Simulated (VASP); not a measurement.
# Li4B: single point with PBEsol

The system is Li4B, a slab with vacuum.

```
CELL_PARAMETERS angstrom
3.05340 0.00000 0.00000
0.00000 3.05340 0.00000
0.00000 0.00000 25.47724
ATOMIC_POSITIONS crystal
Li 0.50000 0.50000 0.33363
Li 0.00000 0.00000 0.41838
Li 0.50000 0.50000 0.50308
Li 0.00000 0.00000 0.58504
B 0.00000 0.50000 0.64658
```

* Program: VASP 6.6.1
* Task: single point
* Functional: PBEsol
* Potentials or basis: VASP PAW PBE potentials, release 64 (Li_sv, B)
* Cutoff: 520 eV
* k mesh: 9 × 9 × 1
* Occupations: gaussian, width 0.1 eV
* Spin: no spin polarisation

```json
{"Largest force": "0.027 eV/Å", "Band gap on the k mesh": "none (metal or under the smearing width)", "Work function of the upper face": "5.10 eV", "Work function of the lower face": "3.04 eV"}
```

Forces in eV/Å, atoms in the order of the input:
```
Li   0.000  0.000  0.006
Li   0.000  0.000 -0.020
Li   0.000  0.000  0.008
Li   0.000  0.000 -0.021
B    0.000  0.000  0.027
```

Levels at points of the mesh, in eV from the Fermi level:
```csv
k point,band 6,band 7,band 8,band 9,band 10,band 11
"(0.00, 0.00, 0.00)",-3.28,-2.38,-1.15,-0.01,1.05,2.99
```

Run time: 2.6 min on 1 thread of Intel(R) Xeon(R) Platinum 8488C (Sapphire Rapids), on a shared host, peak memory 0.34 GiB.

Caveat: the PAW data sets were made with another functional, which shifts forces and pressure a little.
